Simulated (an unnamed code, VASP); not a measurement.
## Cross-check of AlCr2 between VASP and the unnamed code

Wanted: the spread between two codes on one cell, functional and k mesh.

Program: the unnamed code. Level of theory: plane waves, with VASP 6.6.1 beside it; relaxation of cell and atoms at PBEsol. Results are calculated unless marked as measured.

## Step 1: Set-up

It takes space group I4/mmm (No. 139, tetragonal). The conventional cell has a = 2.931 Å, b = 2.931 Å, c = 8.626 Å, α = 90.00°, β = 90.00°, γ = 90.00°. Nearest to Cr lie 4 Cr at 2.36 Å and 5 Al at 2.61 to 2.72 Å. Al has 10 Cr at 2.61 to 2.72 Å nearest. Farther neighbours are not listed.

Structure file:

```cif
data_structure
_symmetry_space_group_name_H-M 'I4/mmm'
_symmetry_Int_Tables_number 139
_cell_length_a 2.9308
_cell_length_b 2.9308
_cell_length_c 8.6257
_cell_angle_alpha 90.000
_cell_angle_beta 90.000
_cell_angle_gamma 90.000
_cell_volume 74.09
loop_
_atom_site_label
_atom_site_type_symbol
_atom_site_symmetry_multiplicity
_atom_site_Wyckoff_symbol
_atom_site_fract_x
_atom_site_fract_y
_atom_site_fract_z
_atom_site_occupancy
Cr1 Cr 4 e 0.50000 0.50000 0.18451 1
Al1 Al 2 a 0.00000 0.00000 0.00000 1
```

## Step 2: VASP: relaxation of cell and atoms, PBEsol

The relaxed volume is the usual yardstick between codes: its relative difference is about their pressure difference at one cell divided by the bulk modulus.

Lines of VASP's logs that name or quote its potential files are left out.

Contents of INCAR:

```
SYSTEM = AlCr2
PREC = Accurate
ENCUT = 450
EDIFF = 1E-06
NELM = 100
ISMEAR = 1
SIGMA = 0.1
LREAL = .FALSE.
ALGO = Normal
GGA = PS
NBANDS = 21
ISPIN = 2
MAGMOM = 3 -3 0
LMAXMIX = 4
LORBIT = 11
LWAVE = .FALSE.
LCHARG = .FALSE.
KPAR = 2
IBRION = 2
NSW = 50
ISIF = 3
EDIFFG = -0.01
```

Contents of POSCAR:

```
AlCr2
1.0
   -1.4653896680      1.4653896680      4.3128422586
    1.4653896680     -1.4653896680      4.3128422586
    1.4653896680      1.4653896680     -4.3128422586
Cr Al
2 1
Direct
    0.6845072700      0.6845072700      0.0000000000
    0.3154927300      0.3154927300      0.0000000000
    0.0000000000      0.0000000000      0.0000000000
```

Contents of KPOINTS:

```
Automatic mesh
0
Gamma
14 14 14
0 0 0
```

The projector-augmented-wave data sets are Cr_pv and Al (PBE family, release 64).

Run with:

```bash
> mpirun -np 2 vasp_std
```

Numbers of over 12 decimals in the logs are rounded to 6 here.

Log:

```text
[banner, memory and clock lines left out]
running    2 mpi-ranks, on    1 nodes
 distrk:  each k-point on    1 cores,    2 groups
 distr:  one band on    1 cores,    1 groups

 POSCAR found type information on POSCAR CrAl
 POSCAR found :  2 types and       3 ions
|                                                                             |
|               ----> ADVICE to this user running VASP <----                  |
|                                                                             |
|     You enforced a specific xc type in the INCAR file but a different       |
|     [... a line on the potential file left out ...]
|     I HOPE YOU KNOW WHAT YOU ARE DOING!                                     |
|                                                                             |

 LDA part: xc-table for (Slater+PW92), standard interpolation
 POSCAR, INCAR and KPOINTS ok, starting setup
 FFT: planning ... GRIDC
 FFT: planning ... GRID_SOFT
 FFT: planning ... GRID
 WAVECAR not read
 entering main loop
       N       E                     dE             d eps       ncg     rms          rms(c)
DAV:   1     0.248978990484E+03    0.24898E+03   -0.13824E+04 20904   0.126E+03
DAV:   2    -0.182898351121E+02   -0.26727E+03   -0.25932E+03 20726   0.401E+02
DAV:   3    -0.270439086893E+02   -0.87541E+01   -0.85959E+01 23352   0.866E+01
DAV:   4    -0.271867323377E+02   -0.14282E+00   -0.14272E+00 23728   0.104E+01
DAV:   5    -0.271918029386E+02   -0.50706E-02   -0.50699E-02 26968   0.190E+00    0.234E+01
DAV:   6    -0.252133718144E+02    0.19784E+01   -0.23611E+01 21828   0.503E+01    0.907E+00
DAV:   7    -0.249410844898E+02    0.27229E+00   -0.26839E+00 22161   0.171E+01    0.338E+00
DAV:   8    -0.249090345683E+02    0.32050E-01   -0.26557E-01 22959   0.420E+00    0.155E+00
DAV:   9    -0.249108244530E+02   -0.17899E-02   -0.94253E-02 25576   0.232E+00    0.829E-01
DAV:  10    -0.249160011087E+02   -0.51767E-02   -0.45352E-02 25822   0.150E+00    0.475E-01
DAV:  11    -0.249210426105E+02   -0.50415E-02   -0.46838E-02 28031   0.145E+00    0.294E-01
DAV:  12    -0.249230337824E+02   -0.19912E-02   -0.14467E-02 27225   0.855E-01    0.200E-01
DAV:  13    -0.249245510835E+02   -0.15173E-02   -0.20668E-02 27865   0.101E+00    0.151E-01
DAV:  14    -0.249252834586E+02   -0.73238E-03   -0.13965E-02 27287   0.900E-01    0.733E-02
DAV:  15    -0.249255317210E+02   -0.24826E-03   -0.41301E-03 31656   0.472E-01    0.441E-02
DAV:  16    -0.249256131942E+02   -0.81473E-04   -0.19016E-03 31050   0.305E-01    0.172E-02
DAV:  17    -0.249256326493E+02   -0.19455E-04   -0.52012E-04 29241   0.159E-01    0.577E-03
DAV:  18    -0.249256355946E+02   -0.29454E-05   -0.25711E-05 23221   0.496E-02    0.457E-03
DAV:  19    -0.249256356971E+02   -0.10249E-06   -0.41086E-07 15614   0.685E-03
   1 F= -.24925636E+02 E0= -.24925532E+02  d E =-.249256E+02  mag=     0.0000
[...]
2 F= -.24918524E+02 E0= -.24918472E+02  d E =0.711173E-02  mag=     0.0000
[...]
3 F= -.24931714E+02 E0= -.24931650E+02  d E =-.607815E-02  mag=     0.0000
[...]
4 F= -.24931714E+02 E0= -.24931651E+02  d E =-.607810E-02  mag=    -0.0000
 curvature:  -0.19 expect dE=-0.128E-04 dE for cont linesearch -0.153E-05
 ZBRENT: accuracy reached
 trial: gam= 0.01864 g(F)=  0.948E-05 g(S)=  0.567E-04 ort =-0.481E-03 (trialstep = 0.883E+00)
 search vector abs. value=  0.584E-04
 bond charge predicted
       N       E                     dE             d eps       ncg     rms          rms(c)
DAV:   1    -0.249318929626E+02   -0.17845E-03   -0.62967E-03 20994   0.101E+00    0.943E-02
DAV:   2    -0.249317822933E+02    0.11067E-03   -0.68968E-04 22306   0.324E-01    0.481E-02
DAV:   3    -0.249317532934E+02    0.29000E-04   -0.84424E-05 23770   0.945E-02    0.200E-02
DAV:   4    -0.249317470454E+02    0.62480E-05   -0.20438E-05 30458   0.371E-02    0.759E-03
DAV:   5    -0.249317466673E+02    0.37809E-06   -0.10485E-06 14711   0.124E-02
   5 F= -.24931747E+02 E0= -.24931677E+02  d E =-.328750E-04  mag=    -0.0000
 trial-energy change:   -0.000033  1 .order   -0.000036   -0.000051   -0.000021
 step:   1.5332(harm=  1.5332)  dis= 0.00046  next Energy=   -24.931758 (dE=-0.439E-04)
 reached required accuracy - stopping structural energy minimisation
```

OUTCAR, selected parts (step 2):

```text
ion  position               nearest neighbor table
   1  0.685  0.685  0.000-   2 2.36   2 2.36   2 2.36   2 2.36   3 2.61   3 2.61   3 2.61   3 2.61
                             3 2.72
   2  0.315  0.315  0.000-   1 2.36   1 2.36   1 2.36   1 2.36   3 2.61   3 2.61   3 2.61   3 2.61
                             3 2.72
   3  0.000  0.000  0.000-   1 2.61   1 2.61   1 2.61   2 2.61   1 2.61   2 2.61   2 2.61   2 2.61
                             1 2.72   2 2.72

  LATTYP: Found a body centered tetragonal cell.
 ALAT       =     2.9307793360
 C/A-ratio  =     2.9431368003

 Subroutine GETGRP returns: Found 16 space group operations
 (whereof 16 operations were pure point group operations)

The static configuration has the point symmetry D_4h.

 Found    244 irreducible k-points:

   k-points           NKPTS =    244   k-points in BZ     NKDIM =    244   number of bands    NBANDS=     21

   dimension x,y,z NGX =    36 NGY =   36 NGZ =   36
   dimension x,y,z NGXF=    72 NGYF=   72 NGZF=   72

   ENCUT  =  450.0 eV  33.07 Ry    5.75 a.u.   8.28  8.28  8.28*2*pi/ulx,y,z

   NELECT =      27.0000    total number of electrons

 k-points in reciprocal lattice and weights: Automatic mesh
   0.00000000  0.00000000  0.00000000       0.000
   0.07142857  0.00000000 -0.00000000       0.003
   0.14285714 -0.00000000  0.00000000       0.003
   0.21428571  0.00000000 -0.00000000       0.003
   0.28571429  0.00000000 -0.00000000       0.003
   0.35714286 -0.00000000  0.00000000       0.003
   0.42857143  0.00000000 -0.00000000       0.003
   0.50000000  0.00000000 -0.00000000       0.001
   0.07142857  0.07142857 -0.00000000       0.003
[...]
-0.42857143 -0.42857143  0.42857143       0.001
   0.50000000  0.50000000  0.50000000       0.000

 average (electrostatic) potential at core
       1 -65.8674       2 -65.8674       3 -68.8646

 E-fermi :  10.2334

 spin component 1
 k-point     1 :       0.0000    0.0000    0.0000
  band No.  band energies     occupation
    ...
      9       6.7878      1.00000
     10       7.9506      1.00000
     11       9.5223      1.00000
     12      10.2141      0.65961
     13      10.2141      0.65961
     14      10.4034     -0.01854
     15      10.4034     -0.01854
     16      10.5204     -0.00019
     17      12.5717      0.00000
     18      12.7467      0.00000
    ...

 k-point     2 :       0.0714    0.0000   -0.0000
  band No.  band energies     occupation
    ...
      9       6.8359      1.00000
     10       7.9534      1.00000
     11       9.3582      1.00000
     12       9.9400      1.00013
     13      10.1547      0.98652
     14      10.2450      0.40263
     15      10.6051     -0.00000
     16      10.9431     -0.00000
     17      12.5588      0.00000
     18      12.7099      0.00000
    ...

 k-point     3 :       0.1429   -0.0000    0.0000
  band No.  band energies     occupation
    ...
      9       6.9853      1.00000
     10       7.9257      1.00000
     11       9.0698      1.00000
     12       9.4732      1.00000
     13       9.9931      1.00177
     14      10.3227     -0.01024
     15      10.9880     -0.00000
     16      11.3160     -0.00000
     17      12.5015      0.00000
     18      12.6238      0.00000
    ...

 k-point     4 :       0.2143    0.0000   -0.0000
  band No.  band energies     occupation
    ...
      9       7.1780      1.00000
     10       7.8111      1.00000
     11       8.8122      1.00000
     12       9.1383      1.00000
     13       9.7445      1.00000
     14      10.4476     -0.00491
     15      11.3825     -0.00000
     16      11.5639     -0.00000
     17      12.3719      0.00000
     18      12.5369      0.00000
    ...

 k-point     5 :       0.2857    0.0000   -0.0000
  band No.  band energies     occupation
    ...
      9       7.1006      1.00000
     10       7.8017      1.00000
     11       8.6307      1.00000
     12       8.9619      1.00000
     13       9.4439      1.00000
     14      10.6108     -0.00000
     15      11.7138     -0.00000
     16      11.7234     -0.00000
     17      12.1751     -0.00000
     18      12.4818      0.00000
    ...

 k-point     6 :       0.3571   -0.0000    0.0000
  band No.  band energies     occupation
    ...
      9       6.7864      1.00000
     10       7.8542      1.00000
     11       8.5427      1.00000
     12       8.9498      1.00000
     13       9.1376      1.00000
     14      10.7952     -0.00000
     15      11.7829     -0.00000
     16      11.9676     -0.00000
     17      11.9746     -0.00000
     18      12.4631      0.00000
    ...

  Total        0.0149404      0.0149404     -0.0099426      0.0000000      0.0000000     -0.0000000
  in kB        0.6556451      0.6556451     -0.4363220      0.0000000      0.0000000     -0.0000000
  external PRESSURE =       0.2916561 kB  Pullay stress =       0.0000000 kB

  energy-cutoff  :      450.00
  volume of cell :       36.51
      direct lattice vectors                 reciprocal lattice vectors
    -1.459432760  1.459432760  4.285237958     0.000000000  0.342598860  0.116679635
     1.459432760 -1.459432760  4.285237958     0.342598860  0.000000000  0.116679635
     1.459432760  1.459432760 -4.285237958     0.342598860  0.342598860  0.000000000

 POSITION                                       TOTAL-FORCE (eV/Angst)
 -----------------------------------------------------------------------------------
      0.00000      0.00000      5.87011        -0.000000     -0.000000     -0.009125
      0.00000      0.00000      2.70037        -0.000000     -0.000000      0.009125
      0.00000      0.00000      0.00000         0.000000      0.000000      0.000000
 -----------------------------------------------------------------------------------
    total drift:                                0.000000      0.000000     -0.000000

  FREE ENERGIE OF THE ION-ELECTRON SYSTEM (eV)
  ---------------------------------------------------
  free  energy   TOTEN  =       -24.9317466673 eV

  energy  without entropy=      -24.9315366404  energy(sigma->0) =      -24.93167666

 reached required accuracy - stopping structural energy minimisation

 total charge
# of ion       s       p       d       tot
------------------------------------------
    1        0.402   6.378   4.347  11.127
    2        0.402   6.378   4.347  11.127
    3        0.408   0.441   0.000   0.848
--------------------------------------------------
tot          1.212  13.197   8.693  23.103

 magnetization (x)
# of ion       s       p       d       tot
------------------------------------------
    1       -0.000   0.000   0.000   0.000
    2        0.000  -0.000  -0.000  -0.000
    3        0.000   0.000   0.000   0.000
--------------------------------------------------
tot          0.000   0.000   0.000   0.000

[... 1 further part left out ...]
```

CONTCAR:

```
AlCr2
   1.00000000000000
    -1.4594327602480275    1.4594327602480275    4.2852379576677491
     1.4594327602480275   -1.4594327602480275    4.2852379576677491
     1.4594327602480275    1.4594327602480275   -4.2852379576677491
  Cr              Al
     2     1
Direct
     0.6849217872154808    0.6849217872154808    0.0000000000000000
     0.3150782127845193    0.3150782127845193    0.0000000000000000
     0.0000000000000000    0.0000000000000000    0.0000000000000000
```

The moments of the start collapse, so the state is non-magnetic; other starts or orders were not tried. The run keeps the 16 symmetry operations of its start, so it cannot find a distortion of lower symmetry.

(Continued in part 2 of 2.)

[Lines on the potential files, build, host, timing and source positions are cut from VASP's logs without a mark.]

[Logs are printed without paths, hosts, clocks, repeated set-up lines and the standing remarks that a program may print on its own settings, such as how far it seeks lower states.]

[Hosts, paths, dates, database ids (printed as entryN), source tags and the programs' standing remarks are cut or masked in the printed files.]
